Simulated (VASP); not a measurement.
# ZnCu2SnS4: formation energy of a vacancy on the Cu site, part 3 of 4

Aim: the formation energy and local structure of a vacancy on the Cu site in ZnCu2SnS4. The start is a cell from a database of measured crystal structures.

VASP 6.6.1, plane waves and PAW; the level of theory is named at each step.

So far. Step 2 (Relaxing the host crystal): The run ended after 9 ionic steps, 0.120 eV below its first step, once forces and stress met EDIFFG = -0.02. Step 3 (The perfect supercell): The host is treated as a metal, as its relaxation found a gap under 0.3 eV or none, and only the neutral defect is run.

## (4) Reference Cu

This step: PBEsol; plane waves and PAW (Cu) (VASP 6.6.1).

System of this step: Cu. It takes space group Fm-3m (No. 225, cubic). The conventional cell has a = 3.610 Å, b = 3.610 Å, c = 3.610 Å, α = 90.00°, β = 90.00°, γ = 90.00°. Cu has 12 Cu at 2.55 Å nearest.

The reference for Cu is its crystal, relaxed at the cutoff of the large cell.

Contents of INCAR:

```
SYSTEM = Cu
PREC = Normal
ENCUT = 300
EDIFF = 1E-05
NELM = 120
ISMEAR = 1
SIGMA = 0.1
LREAL = Auto
ALGO = Fast
GGA = PS
NBANDS = 11
LASPH = .TRUE.
LORBIT = 11
LWAVE = .FALSE.
LCHARG = .FALSE.
KPAR = 4
IBRION = 2
NSW = 25
ISIF = 3
EDIFFG = -0.02
POTIM = 0.4
```

Contents of POSCAR:

```
Cu
1.0
    0.0000000000      1.8050000000      1.8050000000
    1.8050000000      0.0000000000      1.8050000000
    1.8050000000      1.8050000000      0.0000000000
Cu
1
Direct
    0.0000000000      0.0000000000      0.0000000000
```

Contents of KPOINTS:

```
Automatic mesh
0
Gamma
13 13 13
0 0 0
```

Potentials, in the order of the species: Cu (PBE family, release 64).

The run is started by

```console
> mpirun -np 4 vasp_std
```

Log:

```text
[banner, memory and clock lines left out]
running    4 mpi-ranks, on    1 nodes
 distrk:  each k-point on    1 cores,    4 groups
 distr:  one band on    1 cores,    1 groups

 POSCAR found type information on POSCAR Cu
 POSCAR found :  1 types and       1 ions
|                                                                             |
|               ----> ADVICE to this user running VASP <----                  |
|                                                                             |
|     You have a (more or less) 'small supercell' and for smaller cells       |
|     it is recommended to use the reciprocal-space projection scheme!        |
|     The real-space optimization is not efficient for small cells and it     |
|     is also less accurate ...                                               |
|     Therefore, set LREAL=.FALSE. in the INCAR file.                         |
|                                                                             |

 [... a notice as in an earlier step ...]

 LDA part: xc-table for (Slater+PW92), standard interpolation
 POSCAR, INCAR and KPOINTS ok, starting setup
 FFT: planning ... GRIDC
 FFT: planning ... GRID_SOFT
 FFT: planning ... GRID
 WAVECAR not read
 entering main loop
       N       E                     dE             d eps       ncg     rms          rms(c)
DAV:   1     0.310052524708E+02    0.31005E+02   -0.39650E+03  1973   0.107E+03
DAV:   2    -0.480007082962E+01   -0.35805E+02   -0.33414E+02  1875   0.164E+02
DAV:   3    -0.538784418448E+01   -0.58777E+00   -0.56974E+00  2182   0.260E+01
DAV:   4    -0.539094328737E+01   -0.30991E-02   -0.30989E-02  2028   0.164E+00
DAV:   5    -0.539097445324E+01   -0.31166E-04   -0.31165E-04  2142   0.165E-01    0.839E+00
RMM:   6    -0.472683612466E+01    0.66414E+00   -0.45603E+00  1854   0.402E+01    0.484E+00
RMM:   7    -0.431564327620E+01    0.41119E+00   -0.75299E-01  1852   0.162E+01    0.996E-01
RMM:   8    -0.430443893455E+01    0.11204E-01   -0.15086E-02  1856   0.140E+00    0.251E-01
RMM:   9    -0.430302591543E+01    0.14130E-02   -0.33161E-03  1877   0.108E+00    0.209E-02
RMM:  10    -0.430305012331E+01   -0.24208E-04   -0.44520E-04  1891   0.314E-01    0.180E-02
RMM:  11    -0.430305772006E+01   -0.75967E-05   -0.10258E-04  1795   0.107E-01    0.972E-03
RMM:  12    -0.430305830784E+01   -0.58778E-06   -0.10293E-05  1377   0.421E-02
   1 F= -.43030583E+01 E0= -.43030497E+01  d E =-.430306E+01
 curvature:   0.00 expect dE= 0.000E+00 dE for cont linesearch  0.000E+00
 trial: gam= 0.00000 g(F)=  0.236E-62 g(S)=  0.399E-01 ort = 0.000E+00 (trialstep = 0.100E+01)
 search vector abs. value=  0.399E-01
 bond charge predicted
       N       E                     dE             d eps       ncg     rms          rms(c)
DAV:   1    -0.546445576151E+01   -0.11614E+01   -0.18461E+01  2058   0.863E+01    0.911E+00
RMM:   2    -0.470296966810E+01    0.76149E+00   -0.39008E+00  1855   0.380E+01    0.414E+00
RMM:   3    -0.433809561309E+01    0.36487E+00   -0.62194E-01  1856   0.147E+01    0.145E+00
RMM:   4    -0.431513969127E+01    0.22956E-01   -0.14916E-02  1888   0.146E+00    0.399E-01
RMM:   5    -0.431267227824E+01    0.24674E-02   -0.40420E-03  1871   0.118E+00    0.123E-01
RMM:   6    -0.431240490524E+01    0.26737E-03   -0.92027E-04  1882   0.501E-01    0.327E-02
RMM:   7    -0.431242186109E+01   -0.16956E-04   -0.29823E-04  1937   0.188E-01    0.854E-03
RMM:   8    -0.431242602260E+01   -0.41615E-05   -0.47649E-05  1602   0.744E-02
   2 F= -.43124260E+01 E0= -.43123136E+01  d E =-.936771E-02
[...]
3 F= -.43165675E+01 E0= -.43164967E+01  d E =-.135092E-01
[...]
4 F= -.43165126E+01 E0= -.43164376E+01  d E =-.134543E-01
[...]
5 F= -.43165480E+01 E0= -.43164743E+01  d E =-.134897E-01
[...]
6 F= -.43164863E+01 E0= -.43164102E+01  d E =0.616326E-04
 trial-energy change:    0.000062  1 .order   -0.000050   -0.000163    0.000063
 step:   0.6752(harm=  0.6752)  dis= 0.00000  next Energy=    -4.316607 (dE=-0.588E-04)
 bond charge predicted
       N       E                     dE             d eps       ncg     rms          rms(c)
DAV:   1    -0.431656550622E+01   -0.76707E-04   -0.93357E-04  2030   0.654E-01    0.622E-02
RMM:   2    -0.431652321862E+01    0.42288E-04   -0.16757E-04  1846   0.240E-01    0.264E-02
RMM:   3    -0.431650896466E+01    0.14254E-04   -0.21584E-05  1371   0.871E-02    0.113E-02
RMM:   4    -0.431650723086E+01    0.17338E-05   -0.10693E-06  1188   0.124E-02
   7 F= -.43165072E+01 E0= -.43164317E+01  d E =0.407376E-04
 curvature:  -0.06 expect dE=-0.137E-05 dE for cont linesearch -0.137E-05
 trial: gam=-0.12913 g(F)=  0.752E-63 g(S)=  0.248E-04 ort = 0.265E-04 (trialstep = 0.883E+00)
 search vector abs. value=  0.184E-04
 reached required accuracy - stopping structural energy minimisation
```

The job ended after 11 s (4 MPI ranks of AMD EPYC 7R43, shared host; peak memory 0.31 GiB; 40 s of CPU time).

Parts of OUTCAR (step 4):

```text
  LATTYP: Found a face centered cubic cell.
 ALAT       =     3.6100000000

 Subroutine GETGRP returns: Found 48 space group operations
 (whereof 48 operations were pure point group operations)

The static configuration has the point symmetry O_h .

 Found     84 irreducible k-points:

   k-points           NKPTS =     84   k-points in BZ     NKDIM =     84   number of bands    NBANDS=     11

   dimension x,y,z NGX =    12 NGY =   12 NGZ =   12
   dimension x,y,z NGXF=    24 NGYF=   24 NGZF=   24

   ENCUT  =  300.0 eV  22.05 Ry    4.70 a.u.   3.61  3.61  3.61*2*pi/ulx,y,z

   NELECT =      11.0000    total number of electrons

 E-fermi :   8.2625

 k-point     1 :       0.0000    0.0000    0.0000
  band No.  band energies     occupation
    ...
      2       4.8667      2.00000
      3       4.8667      2.00000
      4       4.8667      2.00000
      5       5.7675      2.00000
      6       5.7675      2.00000
      7      31.0574      0.00000
      8      34.0715      0.00000
      9      34.0716      0.00000
     10      34.0716      0.00000
     11      36.5971      0.00000

 k-point     2 :       0.0769    0.0000    0.0000
  band No.  band energies     occupation
    ...
      2       4.8167      2.00000
      3       4.9099      2.00000
      4       4.9099      2.00000
      5       5.7507      2.00000
      6       5.7507      2.00000
      7      29.7336      0.00000
      8      32.1855      0.00000
      9      33.4462      0.00000
     10      33.4463      0.00000
     11      37.5189      0.00000

  Total       -0.0146207     -0.0146207     -0.0146207      0.0000000      0.0000000      0.0000000
  in kB       -2.0887115     -2.0887115     -2.0887115      0.0000000      0.0000000      0.0000000
  external PRESSURE =      -2.0887115 kB  Pullay stress =       0.0000000 kB

  energy-cutoff  :      300.00
  volume of cell :       11.22
      direct lattice vectors                 reciprocal lattice vectors
     0.000000000  1.776600991  1.776600991    -0.281436295  0.281436295  0.281436295
     1.776600991  0.000000000  1.776600991     0.281436295 -0.281436295  0.281436295
     1.776600991  1.776600991 -0.000000000     0.281436295  0.281436295 -0.281436295

 POSITION                                       TOTAL-FORCE (eV/Angst)
 -----------------------------------------------------------------------------------
      0.00000      0.00000      0.00000         0.000000      0.000000     -0.000000
 -----------------------------------------------------------------------------------
    total drift:                               -0.000000     -0.000000      0.000000

  FREE ENERGIE OF THE ION-ELECTRON SYSTEM (eV)
  ---------------------------------------------------
  free  energy   TOTEN  =        -4.3165072309 eV

  energy  without entropy=       -4.3162806614  energy(sigma->0) =       -4.31643171

 total charge
# of ion       s       p       d       tot
------------------------------------------
    1        0.469   0.425   9.170  10.064

[... 1 part as in an earlier step ...]

[... 7 further parts left out ...]
```

CONTCAR:

```
Cu
   1.00000000000000
     0.0000000000000000    1.7766009908570106    1.7766009908570106
     1.7766009908570106    0.0000000000000000    1.7766009908570106
     1.7766009908570106    1.7766009908570106   -0.0000000000000000
  Cu
     1
Direct
     0.0000000000000000    0.0000000000000000    0.0000000000000000
```

This run has no spin polarisation. Its electron count is odd, so without a moment it is a metal by construction. The run keeps the 48 symmetry operations of its start, so it cannot find a distortion of lower symmetry.

The steps of the relaxation:

```csv
step,energy less that of the first step (eV),largest force (eV/Å),pressure (GPa),volume (Å³)
1,0.0000,0.0000,-8.00,11.76
2,-0.0094,0.0000,5.18,10.98
3,-0.0135,0.0000,-0.62,11.25
4,-0.0135,0.0000,0.45,11.22
5,-0.0135,0.0000,-1.37,11.23
6,-0.0134,0.0000,0.53,11.21
7,-0.0134,0.0000,-0.21,11.22
```

```csv
"conventional cell, symmetrised",before,after,change
a (Å),3.610,3.553,-1.6 %
b (Å),3.610,3.553,-1.6 %
c (Å),3.610,3.553,-1.6 %
volume (Å³/atom),11.76,11.22,-4.6 %
```

The relaxed structure:

```cif
data_structure
_symmetry_space_group_name_H-M 'P 1'
_symmetry_Int_Tables_number 1
_cell_length_a 2.5125
_cell_length_b 2.5125
_cell_length_c 2.5125
_cell_angle_alpha 60.000
_cell_angle_beta 60.000
_cell_angle_gamma 60.000
_cell_volume 11.22
loop_
_atom_site_label
_atom_site_type_symbol
_atom_site_fract_x
_atom_site_fract_y
_atom_site_fract_z
_atom_site_occupancy
Cu1 Cu 0.00000 0.00000 0.00000 1
```

This step gave:

```yaml
electronic_cycles: 46
electrons: 11
free_energy_toten: -4.317 eV
energy_at_zero_smearing: -4.316 eV
fermi_energy: 8.262 eV
labelled_metallic_from_the_levels_on_this_mesh: yes
```

The run ended after 7 ionic steps, 0.013 eV below its first step, once forces and stress met EDIFFG = -0.02.

Energy at zero smearing: -4.31643 eV.

(Part 3 of 4 ends here.)

[Lines on the potential files, build, host, timing and source positions are cut from VASP's logs without a mark.]

[Logs are printed without paths, hosts, clocks, repeated set-up lines and the standing remarks that a program may print on its own settings, such as how far it seeks lower states.]

[Hosts, paths, dates, database ids (printed as entryN), source tags and the programs' standing remarks are cut or masked in the printed files.]

[In band tables of VASP the shares of atoms and orbitals are scaled to a sum of 1 inside the atoms' spheres.]

[Runs that stopped without an error message from VASP are left out.]
